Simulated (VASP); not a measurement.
# MgIn2N2 (P1) in VASP: further runs, part 2 of 2

VASP 6.6.1. The steps go on from the part before.

**4. Single point, PBE**

File INCAR:

```
SYSTEM = MgIn2N2
ALGO = Normal
EDIFF = 1E-7
ENCUT = 520
GGA = PE
ISIF = 2
ISMEAR = -1
LASPH = .TRUE.
LCHARG = .FALSE.
LREAL = .FALSE.
LWAVE = .FALSE.
NBANDS = 27
NELM = 80
PREC = Accurate
SIGMA = 0.112
```

File KPOINTS:

```
k-points
0
G
  4 4 4
  0 0 0
```

File POSCAR:

```
MgIn2N2
1.0
    1.6526086353      0.9541340405      7.6934971835
   -1.6526086353      0.9541340405      7.6934971835
    0.0000000000     -1.9082680810      7.6934971835
Mg In N
1 2 2
Direct
   -0.0234953168     -0.0198828463      0.0504941727
    0.4190268871      0.4269083659      0.4707669902
    0.6076680340      0.5553210970      0.5223896624
    0.2924297674      0.2737229790      0.2791733576
    0.6822104285      0.7348000121      0.7348395705
```

Potentials or basis: VASP PAW PBE potentials, release 64 (Mg, In_d, N).

Run with:

```console
$ cat potpaw_PBE.64/Mg/POTCAR potpaw_PBE.64/In_d/POTCAR potpaw_PBE.64/N/POTCAR > POTCAR
$ mpirun -np 1 vasp_std > vasp.out
```

OUTCAR:

```text
SYSTEM = MgIn2N2
   EDIFF = 1E-7
   ENCUT = 520
   GGA = PE
   ISIF = 2
   ISMEAR = -1
   LASPH = .TRUE.
   LREAL = .FALSE.
   NELM = 80
   PREC = Accurate

 ion  position               nearest neighbor table
   1  0.977  0.980  0.050-   5 2.14   5 2.19   4 2.19   4 2.25   5 2.31   4 2.40   3 2.98   2 3.03
                             2 3.04   2 3.08   3 3.16   3 3.26
   2  0.419  0.427  0.471-   5 2.22   5 2.33   5 2.33   3 2.85   1 3.03   1 3.04   1 3.08
   3  0.608  0.555  0.522-   4 2.19   4 2.27   4 2.36   2 2.85   1 2.98   1 3.16   1 3.26
   4  0.292  0.274  0.279-   3 2.19   1 2.19   1 2.25   3 2.27   3 2.36   1 2.40
   5  0.682  0.735  0.735-   1 2.14   1 2.19   2 2.22   1 2.31   2 2.33   2 2.33

[... 925 lines left out ...]
  Total        1.0123629      1.4152898      1.3004078     -0.2844080      0.7807200      0.2718121
  in kB       22.2839585     31.1531167     28.6243530     -6.2603392     17.1850748      5.9830817
  external PRESSURE =      27.3538094 kB  Pullay stress =       0.0000000 kB

 VOLUME and BASIS-vectors are now :
 -----------------------------------------------------------------------------
  energy-cutoff  :      520.00
  volume of cell :       72.79
      direct lattice vectors                 reciprocal lattice vectors
     1.652608635  0.954134040  7.693497183     0.302551971  0.174678462  0.043326634
    -1.652608635  0.954134040  7.693497183    -0.302551971  0.174678462  0.043326634
     0.000000000 -1.908268081  7.693497183     0.000000000 -0.349356924  0.043326634

 POSITION                                       TOTAL-FORCE (eV/Angst)
 -----------------------------------------------------------------------------------
     -0.00597      1.77052     15.44174        -0.037101      0.506108     -0.495813
     -0.01302     -0.09121     10.13004        -0.257745      0.162152     -0.313665
      0.08651      0.11279     12.96646        -0.353117     -0.547092      0.471448
      0.03092      0.00745      6.50351         0.158123      0.186779     -1.077853
     -0.08691     -0.05025     16.55525         0.489840     -0.307946      1.415883
 -----------------------------------------------------------------------------------
    total drift:                                0.000027      0.000097      0.000600

  FREE ENERGIE OF THE ION-ELECTRON SYSTEM (eV)
  ---------------------------------------------------
  free  energy   TOTEN  =       -23.8072441492 eV

  energy  without entropy=      -23.7947768328  energy(sigma->0) =      -23.80101049
```

Wall time 3.2 min (1 thread of AMD EPYC 9R45 (Zen 5), shared host); peak memory 0.47 GiB.

What came out:

```yaml
Free_energy: -23.8072 eV
Pressure: 2.7 GPa
Largest_force: 1.530 eV/Å
Band_gap_on_the_k_mesh: 0.18 eV
```

Forces in eV/Å, atoms in the order of the input:
```
Mg  -0.037  0.506 -0.496
In  -0.258  0.162 -0.314
In  -0.353 -0.547  0.471
N    0.158  0.187 -1.078
N    0.490 -0.308  1.416
```

Caveat: the k points lie up to 0.55 Å⁻¹ apart; the atoms stand as in a frame of molecular dynamics; spin-orbit coupling is left out, which moves the levels of the heavy elements; forces of over 1 eV/Å act on the atoms, so gaps and moduli don't describe the material at rest. A k mesh can miss the band edges.

**5. Single point, PBEsol**

This run uses another cell than the first one, of 15.06 Å³/atom.

File INCAR:

```
SYSTEM = MgIn2N2
PREC = Accurate
ENCUT = 520
EDIFF = 1E-7
ISMEAR = -1
SIGMA = 0.052
LREAL = .False.
LASPH = .True.
NELM = 100
ALGO = Normal
ISIF = 2
LWAVE = .False.
LCHARG = .False.
GGA = PS
NBANDS = 27
```

File KPOINTS:

```
regular mesh
0
Gamma
  4 4 4
  0 0 0
```

File POSCAR:

```
MgIn2N2
1.0
    1.6715230000      0.9650540000      7.7815510000
   -1.6715230000      0.9650540000      7.7815510000
    0.0000000000     -1.9301090000      7.7815510000
Mg In N
1 2 2
Direct
   -0.0291198595      0.0585074122     -0.0278007225
    0.4528217592      0.4093919051      0.4503381651
    0.5952710524      0.5358372306      0.5644590917
    0.3042379182      0.2601063089      0.2710627502
    0.7416642047      0.7293897699      0.6906550472
```

Run with:

```console
$ cat potpaw_PBE.64/Mg/POTCAR potpaw_PBE.64/In_d/POTCAR potpaw_PBE.64/N/POTCAR > POTCAR
$ mpirun -np 1 vasp_std > vasp.out
```

Run time: 2.8 min. Hardware: 1 thread of AMD EPYC 9R45 (Zen 5), shared host; peak memory 0.45 GiB.

It converged, with:

```yaml
Free_energy: -25.9444 eV
Pressure: -2.4 GPa
Largest_force: 1.096 eV/Å
Band_gap_on_the_k_mesh: 0.04 eV
```

Forces in eV/Å, atoms in the order of the input:
```
Mg   0.540 -0.147  0.238
In  -0.388  0.485  0.532
In  -0.329  0.203 -1.025
N   -0.002 -0.141 -0.013
N    0.179 -0.400  0.268
```

Stress tensor (GPa, compression positive):
```
-1.66 -0.64 -0.20
-0.64 -3.27  0.81
-0.20  0.81 -2.37
```

Levels at points of the mesh, in eV from the valence-band top:
| k point | band 15 | band 16 | band 17 | band 18 | band 19 | band 20 | band 21 | band 22 | band 23 | band 24 |
| --- | --- | --- | --- | --- | --- | --- | --- | --- | --- | --- |
| (0.00, 0.00, 0.00) | -2.13 | -0.85 | -0.77 | -0.40 | -0.32 | 1.95 | 2.82 | 5.10 | 8.77 | 8.82 |
| (0.50, 0.00, 0.00) | -3.13 | -2.57 | -1.81 | -1.40 | -0.49 | 2.26 | 2.57 | 3.38 | 6.16 | 7.39 |
| (0.00, 0.50, 0.00) | -3.05 | -2.64 | -1.91 | -1.34 | -0.51 | 2.36 | 2.53 | 3.39 | 6.09 | 7.56 |
| (0.00, 0.00, 0.50) | -3.18 | -2.52 | -1.83 | -1.41 | -0.44 | 2.18 | 2.61 | 3.34 | 6.11 | 7.27 |
| (0.50, 0.50, 0.00) | -2.80 | -2.23 | -1.90 | -1.32 | -1.28 | 1.30 | 3.44 | 4.23 | 5.97 | 6.89 |
| (0.50, 0.00, 0.50) | -2.70 | -2.21 | -1.96 | -1.44 | -1.28 | 1.39 | 3.48 | 4.16 | 6.34 | 6.84 |
| (0.00, 0.50, 0.50) | -2.77 | -2.21 | -1.88 | -1.39 | -1.29 | 1.34 | 3.47 | 4.21 | 6.18 | 6.93 |
| (0.50, 0.50, 0.50) | -0.87 | -0.80 | -0.38 | -0.31 | 0.00 | 0.04 | 3.18 | 5.70 | 9.06 | 9.18 |

Caveat: the k points lie up to 0.55 Å⁻¹ apart; the atoms stand as in a frame of molecular dynamics; the PAW data sets were made with another functional, which shifts forces and pressure a little; spin-orbit coupling is left out, which moves the levels of the heavy elements. A k mesh can miss the band edges.

**6. Summary**

```tsv
level	cell	smearing	gap on the mesh (eV)	pressure (GPa)	largest force (eV/Å)
PBEsol	a = 7.925 Å, angles 24.1°, 5 atoms, atomic positions A	fermi-dirac 0.052 eV	0.19	0.3	1.46
PBE	a = 7.927 Å, angles 24.1°, 5 atoms, atomic positions B	fermi-dirac 0.112 eV	0.31	2.6	1.11
PBE	a = 7.927 Å, angles 24.1°, 5 atoms, atomic positions C	fermi-dirac 0.112 eV	0.18	2.7	1.53
PBEsol	a = 8.017 Å, angles 24.1°, 5 atoms, atomic positions D	fermi-dirac 0.052 eV	0.04	-2.4	1.10
```

Alike in all rows: task single point; potentials or basis VASP PAW PBE potentials, release 64 (Mg, In_d, N); no spin polarisation; k mesh 4 × 4 × 4; cutoff (eV) 520.

Caveats: all runs use coarse meshes; the atoms stand as in a frame of molecular dynamics; spin-orbit coupling is left out, which moves the levels of the heavy elements; the PAW data sets were made with another functional, which shifts forces and pressure a little (at least some runs); forces of over 1 eV/Å act on the atoms, so gaps and moduli don't describe the material at rest (at least some runs).

Absolute energies hang on the potentials; compare differences alone.
